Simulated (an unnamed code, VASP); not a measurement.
## CaF2 (Fluorite) in two plane-wave programs

One calculation is typed for both programs; each brings its own data sets and cutoff. How far apart do they land?

Main program and level: unnamed code; plane waves, with VASP 6.6.1 beside it; single point at PBEsol.

## (1) The starting structure

It takes space group Fm-3m (No. 225, cubic). The conventional cell has a = 5.462 Å, b = 5.462 Å, c = 5.462 Å, α = 90.00°, β = 90.00°, γ = 90.00°. Nearest to Ca lie 8 F at 2.37 Å. Nearest to F lie 4 Ca at 2.37 Å. Farther neighbours and most contacts between anions are not listed.

As a file:

```cif
data_structure
_symmetry_space_group_name_H-M 'P 1'
_symmetry_Int_Tables_number 1
_cell_length_a 3.8622
_cell_length_b 3.8622
_cell_length_c 3.8622
_cell_angle_alpha 60.000
_cell_angle_beta 60.000
_cell_angle_gamma 60.000
_cell_volume 40.74
loop_
_atom_site_label
_atom_site_type_symbol
_atom_site_fract_x
_atom_site_fract_y
_atom_site_fract_z
_atom_site_occupancy
Ca1 Ca 0.00000 0.00000 0.00000 1
F2 F 0.75000 0.75000 0.75000 1
F3 F 0.25000 0.25000 0.25000 1
```

## (2) the unnamed code: single point, PBEsol

The unnamed code runs on its default PAW (the set named soft_2) files.

A single point gives forces, pressure and levels at one fixed geometry, so differences don't come from the geometry; what else differs is listed under the comparison.

input.yaml

```yaml
crystal:
  lattice:
    - [0.0, 2.731, 2.731]
    - [2.731, 0.0, 2.731]
    - [2.731, 2.731, 0.0]
  atoms:
    - { symbol: Ca, position: [0.0, 0.0, 0.0] }
    - { symbol: F, position: [0.75, 0.75, 0.75] }
    - { symbol: F, position: [0.25, 0.25, 0.25] }
hamiltonian:
  xc: pbesol
  pseudopotentials: { kind: paw }
kpoints:
  mp_grid: { grid: [10, 10, 10] }
scf:
  occupations: { method: gaussian, width: 0.05 }
  n_extra_bands: 4
output:
  forces: true
  stress: true
  eigenvalues: true
  write_density: true
  write_potential: true
  elf: true
  volumetric_format: npy
```

The run is started by

```console
> dft run input.yaml --threads 2 --pin off --max-ram 4608MiB --backend cpu --events-out ev --progress --plain --runs-dir out
```

Numbers of over 12 decimals in the logs are rounded to 6 here.

Output:

```text
scf.n_extra_bands = 4 over 12 filled bands (N_el = 24.0): the run solves 16 bands
Engine: dft, x86_64-unknown-linux-gnu
Pseudopotentials: kind: paw
Pseudopotential: Ca, paw, valence charge 10, recommended cutoff 420 eV (normal), Ca.paw
Pseudopotential: F, paw, valence charge 7, recommended cutoff 420 eV (normal), F.paw
Functional definition: PBEsol
  exchange = pbesol_x
  correlation = pbesol_c
Crystal: 3 atoms, lattice volume = 40.738 Å³
Basis set: ecut = 420 eV, 821 PW (Γ), exchange–correlation on 54×54×54 points (8 copies of the dense FFT grid, shifted against one another)
Bands: 16, of which v1, the nominal top of the filled ones, is band 12 counted from 1 (11 counted from 0)
Symmetry: 48 space group operations
Space group: Fm-3m (ITA 225), of the structure as read, at distance tolerance 3.4e-5 Å
k-points: 47 of 1000
Non-local potential: Ca, projectors of the file, l = 0: 3, l = 1: 2, l = 2: 2
Non-local potential: F, projectors of the file, l = 0: 2, l = 1: 2, l = 2: 1
PAW form: soft (Blöchl's): semilocal exchange-correlation on the pseudo side does not see the compensation charge
PAW frozen core: Ca, regenerated for the run's functional, and the local potential with it (the file was generated under x = pbe(κ = 0.804, μ = 0.219515), c = pbe(β = 0.066725))
PAW frozen core: F, regenerated for the run's functional, and the local potential with it (the file was generated under x = pbe(κ = 0.804, μ = 0.219515), c = pbe(β = 0.066725))
PAW one-centre angular grid: Ca, 110 points (default); XC on 64 Gauss nodes
PAW one-centre angular grid: F, 110 points (default); XC on 64 Gauss nodes
Initial density: superposition of atomic densities (neutral atoms: chi_scale 0, normalization atom), corrected by the library's trained network
Initial wavefunctions: pseudopotential atomic-orbital guess
Functional: x = pbesol(κ = 0.804, μ = 0.123457), c = pbesol(β = 0.046)
SCF iter   1: F=—  HF=-3400.897115 eV  |F-HF|=—  |Δ(HF+E_count)|=         —  Δρ=1.36e-2  dr2=4.70e-2  ethr=1.77e-3  ⟨swp⟩=6.6  Hψ=4629  notcnv=0
preconditioner: auto → none  [insulator: Δε(μ)=6.947 eV  Ē_g=18.213 eV  σ=0.050 eV  W_gap=1.00  n_scr=14 (ndim 8)  ℏωp=27.3 eV  f_vac=0.118  D(μ)=0.00/eV (n_scr^D=0)  ε∞_Penn≈3.2]
SCF iter   2: F=—  HF=-3400.884343 eV  |F-HF|=—  |Δ(HF+E_count)|=   1.28e-2  Δρ=5.96e-3  dr2=7.91e-3  ethr=1.96e-4  ⟨swp⟩=2.0  Hψ=1829  notcnv=0
SCF iter   3: F=—  HF=-3400.881943 eV  |F-HF|=—  |Δ(HF+E_count)|=   2.40e-3  Δρ=7.64e-4  dr2=1.65e-4  ethr=3.29e-5  ⟨swp⟩=2.1  Hψ=1278  notcnv=0
SCF iter   4: F=—  HF=-3400.881964 eV  |F-HF|=—  |Δ(HF+E_count)|=   2.17e-5  Δρ=2.63e-4  dr2=8.11e-6  ethr=6.86e-7  ⟨swp⟩=2.8  Hψ=1307  notcnv=0
SCF iter   5: F=—  HF=-3400.881825 eV  |F-HF|=—  |Δ(HF+E_count)|=   1.39e-4  Δρ=4.29e-5  dr2=5.55e-7  ethr=3.38e-8  ⟨swp⟩=2.0  Hψ=1175  notcnv=0
SCF iter   6: F=-3400.881825 eV  HF=-3400.881825 eV  |F-HF|=1.81e-9  |Δ(HF+E_count)|=   3.51e-8  Δρ=5.70e-6  dr2=8.06e-9  ethr=4.17e-10  ⟨swp⟩=8.9  Hψ=5495  notcnv=0
SCF 1 converged in 6 iterations: F = -3400.881825 eV  dr2 = 8.06e-9
  greatest PAW one-centre occupation: 0.996 electrons in one spin orbital (limit 2), on the Ca atom at site 0 (counted from 0), in its partial waves of l = 0
SCF converged after 6 iterations
Free energy (F): -3400.881825 eV
Harris-Foulkes:  -3400.881825 eV  (|F-HF|=1.81e-9)
Internal energy: -3400.881825 eV  (E = F + TS)
E sigma→0 (E₀):  -3400.881825 eV
Fermi energy:    6.769261 eV
--- Per-component energies (eV) ---
  E_band       = -187.795472
  E_kinetic    = 691.827205
  E_local      = -1785.434108  (includes V_loc(G=0)·N_el)
  E_nonlocal   = 211.830983
  E_hartree    = 632.795990
  E_xc         = -294.562777
  E_vxc        = -375.096013  (∫ρ·V_xc dr)
  E_paw        = -1224.156477  (= ΣΔE_a)
  E_vpaw       = -196.522021  (= ΣTr[D̂ρ^β])
  E_aug_tail   = 0.004041  (compensation charges beyond the density's cutoff)
  E_ewald      = -1633.390363
  E_core_change = 0.203680  (= ΣΔE_core)
  E_smearing   = -0.000000  (= −TS)
  E_closure    = -0.000000  (closes the sum)
  Σ components = -3400.881825   (vs F -3400.881825, Δ=0.00e0)
--- Forces (eV/Å), atoms counted from 1 ---
  atom   1  Ca    -0.00000000    -0.00000000    -0.00000000
  atom   2  F     -0.00000000     0.00000000     0.00000000
  atom   3  F      0.00000000    -0.00000000    -0.00000000
  max |Σ_I F_I| component: 2.31e-18 eV/Å
--- Stress (GPa, compression-positive) ---
       -1.876549      -0.000000       0.000000
       -0.000000      -1.876549       0.000000
       -0.000000      -0.000000      -1.876549
  P = ⅓ Tr σ = -1.8765 GPa (-18.765 kbar)
--- Band table (eV; the first three rows and the last of 47) ---
  k-point 0: bands = [... 8 lower, 1.0729, 2.9547, 2.9547, 2.9547, 10.3265, 12.3413, 12.3413, 14.4380]
  k-point 1: bands = [... 8 lower, 1.1580, 2.8310, 2.9069, 2.9069, 10.5912, 12.3632, 12.3632, 14.3362]
  k-point 2: bands = [... 8 lower, 1.3761, 2.5417, 2.7796, 2.7796, 11.2544, 12.4202, 12.4202, 14.1234]
  k-point 46: bands = [... 8 lower, 1.9605, 2.3607, 2.9181, 3.1325, 11.5330, 12.9538, 12.9818, 13.3051]
```

Wall time 2.2 s (2 threads of AMD EPYC 7B13 (Zen 3), shared host); peak memory 0.36 GiB; 3 s of CPU time.

Reading the cycles: dr2 is the Hartree energy of the density residual (eV), the measure of convergence; HF is the Harris–Foulkes estimate of the energy, which meets the free energy F at convergence.

The run ends at a pressure of -1.88 GPa.

## (3) VASP: single point, PBEsol

The same cell, functional, mesh and smearing now go to VASP, with its own data sets and cutoff.

Lines of VASP's logs that name or quote its potential files are left out.

INCAR

```
SYSTEM = CaF2
PREC = Accurate
ENCUT = 520
EDIFF = 1E-05
NELM = 100
ISMEAR = 0
SIGMA = 0.05
LREAL = .FALSE.
ALGO = Normal
GGA = PS
NBANDS = 18
LORBIT = 11
LWAVE = .FALSE.
LCHARG = .FALSE.
KPAR = 4
```

POSCAR

```
CaF2
1.0
    0.0000000000      2.7310000000      2.7310000000
    2.7310000000      0.0000000000      2.7310000000
    2.7310000000      2.7310000000      0.0000000000
Ca F
1 2
Direct
    0.0000000000      0.0000000000      0.0000000000
    0.7500000000      0.7500000000      0.7500000000
    0.2500000000      0.2500000000      0.2500000000
```

KPOINTS

```
Automatic mesh
0
Gamma
10 10 10
0 0 0
```

PAW data sets: Ca_sv and F (PBE family, release 64).

The run is started by

```console
> mpirun -np 4 vasp_std
```

Output:

```text
[banner, memory and clock lines left out]
running    4 mpi-ranks, on    1 nodes
 distrk:  each k-point on    1 cores,    4 groups
 distr:  one band on    1 cores,    1 groups

 POSCAR found type information on POSCAR CaF
 POSCAR found :  2 types and       3 ions
|                                                                             |
|               ----> ADVICE to this user running VASP <----                  |
|                                                                             |
|     You enforced a specific xc type in the INCAR file but a different       |
|     [... a line on the potential file left out ...]
|     I HOPE YOU KNOW WHAT YOU ARE DOING!                                     |
|                                                                             |

 LDA part: xc-table for (Slater+PW92), standard interpolation
 POSCAR, INCAR and KPOINTS ok, starting setup
 FFT: planning ... GRIDC
 FFT: planning ... GRID_SOFT
 FFT: planning ... GRID
 WAVECAR not read
 entering main loop
       N       E                     dE             d eps       ncg     rms          rms(c)
DAV:   1     0.216027329940E+03    0.21603E+03   -0.13827E+04  1692   0.136E+03
DAV:   2    -0.838338855726E+01   -0.22441E+03   -0.21960E+03  2090   0.362E+02
DAV:   3    -0.186230608298E+02   -0.10240E+02   -0.10210E+02  1886   0.827E+01
DAV:   4    -0.189810989616E+02   -0.35804E+00   -0.35767E+00  2776   0.120E+01
DAV:   5    -0.189838411989E+02   -0.27422E-02   -0.27421E-02  1938   0.119E+00    0.739E+00
DAV:   6    -0.178959504255E+02    0.10879E+01   -0.48827E+00  1788   0.154E+01    0.306E+00
DAV:   7    -0.178846431172E+02    0.11307E-01   -0.13510E-01  2034   0.346E+00    0.166E+00
DAV:   8    -0.178941366846E+02   -0.94936E-02   -0.32504E-02  2076   0.203E+00    0.178E-01
DAV:   9    -0.178973412402E+02   -0.32046E-02   -0.76585E-03  2174   0.606E-01    0.140E-01
DAV:  10    -0.178980226758E+02   -0.68144E-03   -0.15239E-03  1836   0.327E-01    0.161E-02
DAV:  11    -0.178980313788E+02   -0.87030E-05   -0.42439E-05  2200   0.563E-02
   1 F= -.17898031E+02 E0= -.17898031E+02  d E =-.186798E-22
```

Parts of OUTCAR (step 3):

```text
ion  position               nearest neighbor table
   1  0.000  0.000  0.000-   2 2.37   2 2.37   2 2.37   2 2.37   3 2.37   3 2.37   3 2.37   3 2.37

  LATTYP: Found a face centered cubic cell.
 ALAT       =     5.4620000000

 Subroutine GETGRP returns: Found 48 space group operations
 (whereof 48 operations were pure point group operations)

The static configuration has the point symmetry O_h .

 Found     47 irreducible k-points:

   k-points           NKPTS =     47   k-points in BZ     NKDIM =     47   number of bands    NBANDS=     18

   dimension x,y,z NGX =    30 NGY =   30 NGZ =   30
   dimension x,y,z NGXF=    60 NGYF=   60 NGZF=   60

   ENCUT  =  520.0 eV  38.22 Ry    6.18 a.u.   7.18  7.18  7.18*2*pi/ulx,y,z

   NELECT =      24.0000    total number of electrons

 k-points in reciprocal lattice and weights: Automatic mesh
   0.00000000  0.00000000  0.00000000       0.001
   0.10000000  0.00000000  0.00000000       0.008
   0.20000000  0.00000000  0.00000000       0.008
   0.30000000  0.00000000  0.00000000       0.008
   0.40000000  0.00000000  0.00000000       0.008
   0.50000000  0.00000000  0.00000000       0.004
   0.10000000  0.10000000  0.00000000       0.006
   0.20000000  0.10000000  0.00000000       0.024
   0.30000000  0.10000000  0.00000000       0.024
[...]
-0.30000000  0.40000000  0.20000000       0.024
  -0.30000000  0.50000000  0.20000000       0.012

 average (electrostatic) potential at core
       1 -45.6584       2 -76.7722       3 -76.7722

 E-fermi :  -0.7546

 k-point     1 :       0.0000    0.0000    0.0000
  band No.  band energies     occupation
    ...
      8      -3.2276      2.00000
      9      -3.2276      2.00000
     10      -1.3409      2.00000
     11      -1.3409      2.00000
     12      -1.3409      2.00000
     13       6.0066      0.00000
     14       8.0366      0.00000
     15       8.0366      0.00000
     16      10.1403      0.00000
     17      10.1403      0.00000
    ...

 k-point     2 :       0.1000    0.0000    0.0000
  band No.  band energies     occupation
    ...
      8      -3.1813      2.00000
      9      -3.1425      2.00000
     10      -1.4643      2.00000
     11      -1.3882      2.00000
     12      -1.3882      2.00000
     13       6.2715      0.00000
     14       8.0587      0.00000
     15       8.0587      0.00000
     16      10.0378      0.00000
     17      10.1137      0.00000
    ...

 k-point     3 :       0.2000    0.0000    0.0000
  band No.  band energies     occupation
    ...
      8      -3.0537      2.00000
      9      -2.9226      2.00000
     10      -1.7552      2.00000
     11      -1.5158      2.00000
     12      -1.5158      2.00000
     13       6.9361      0.00000
     14       8.1162      0.00000
     15       8.1162      0.00000
     16       9.8238      0.00000
     17      10.0441      0.00000
    ...

  Total       -0.4103955     -0.4103955     -0.4103955     -0.0000000     -0.0000000     -0.0000000
  in kB      -16.1405395    -16.1405395    -16.1405395     -0.0000000     -0.0000000     -0.0000000
  external PRESSURE =     -16.1405395 kB  Pullay stress =       0.0000000 kB

  energy-cutoff  :      520.00
  volume of cell :       40.74
      direct lattice vectors                 reciprocal lattice vectors
     0.000000000  2.731000000  2.731000000    -0.183083120  0.183083120  0.183083120
     2.731000000  0.000000000  2.731000000     0.183083120 -0.183083120  0.183083120
     2.731000000  2.731000000  0.000000000     0.183083120  0.183083120 -0.183083120

 POSITION                                       TOTAL-FORCE (eV/Angst)
 -----------------------------------------------------------------------------------
      0.00000      0.00000      0.00000         0.000000      0.000000     -0.000000
      4.09650      4.09650      4.09650         0.000000      0.000000      0.000000
      1.36550      1.36550      1.36550        -0.000000     -0.000000     -0.000000
 -----------------------------------------------------------------------------------
    total drift:                                0.000000     -0.000000      0.000000

  FREE ENERGIE OF THE ION-ELECTRON SYSTEM (eV)
  ---------------------------------------------------
  free  energy   TOTEN  =       -17.8980313788 eV

  energy  without entropy=      -17.8980313788  energy(sigma->0) =      -17.89803138

 total charge
# of ion       s       p       d       tot
------------------------------------------
    1        2.021   5.867   0.220   8.108
    2        1.731   4.374   0.000   6.105
    3        1.731   4.374   0.000   6.105
--------------------------------------------------
tot          5.483  14.615   0.220  20.318

[... 3 further parts left out ...]
```

The run ends at a pressure of -1.61 GPa.

## (4) Side by side

Known differences besides the PAW data sets themselves: the cutoff is 420 eV in the unnamed code and 520 eV in VASP; the unnamed code makes its cores anew for this functional, VASP keeps those of its PBE data sets; VASP leaves aspherical gradient terms in its spheres out (LASPH is not set), the unnamed code keeps them. Total energies have different zeros and are not compared.

Compared:

```
              quantity  unnamed  VASP  difference
        pressure (GPa)   -1.88  -1.61       -0.26
gap on the k mesh (eV)   7.115  7.089      +0.026
```

The unnamed code's pressure holds a Pulay correction of 0.63 GPa; VASP's holds none.

## (5) What came out

- difference in gap on the k mesh (single point, PBEsol): 0.026 eV

In words: The difference in gap on the k mesh is 0.026 eV (single point, PBEsol), within the 0.08 eV picked in this series as the mark of a large difference. How closely two codes agree says nothing of how well the functional describes the real material.

[Lines on the potential files, build, host, timing and source positions are cut from VASP's logs without a mark.]

[Logs are printed without paths, hosts, clocks, repeated set-up lines and the standing remarks that a program may print on its own settings, such as how far it seeks lower states.]

[Hosts, paths, dates, database ids (printed as entryN), source tags and the programs' standing remarks are cut or masked in the printed files.]
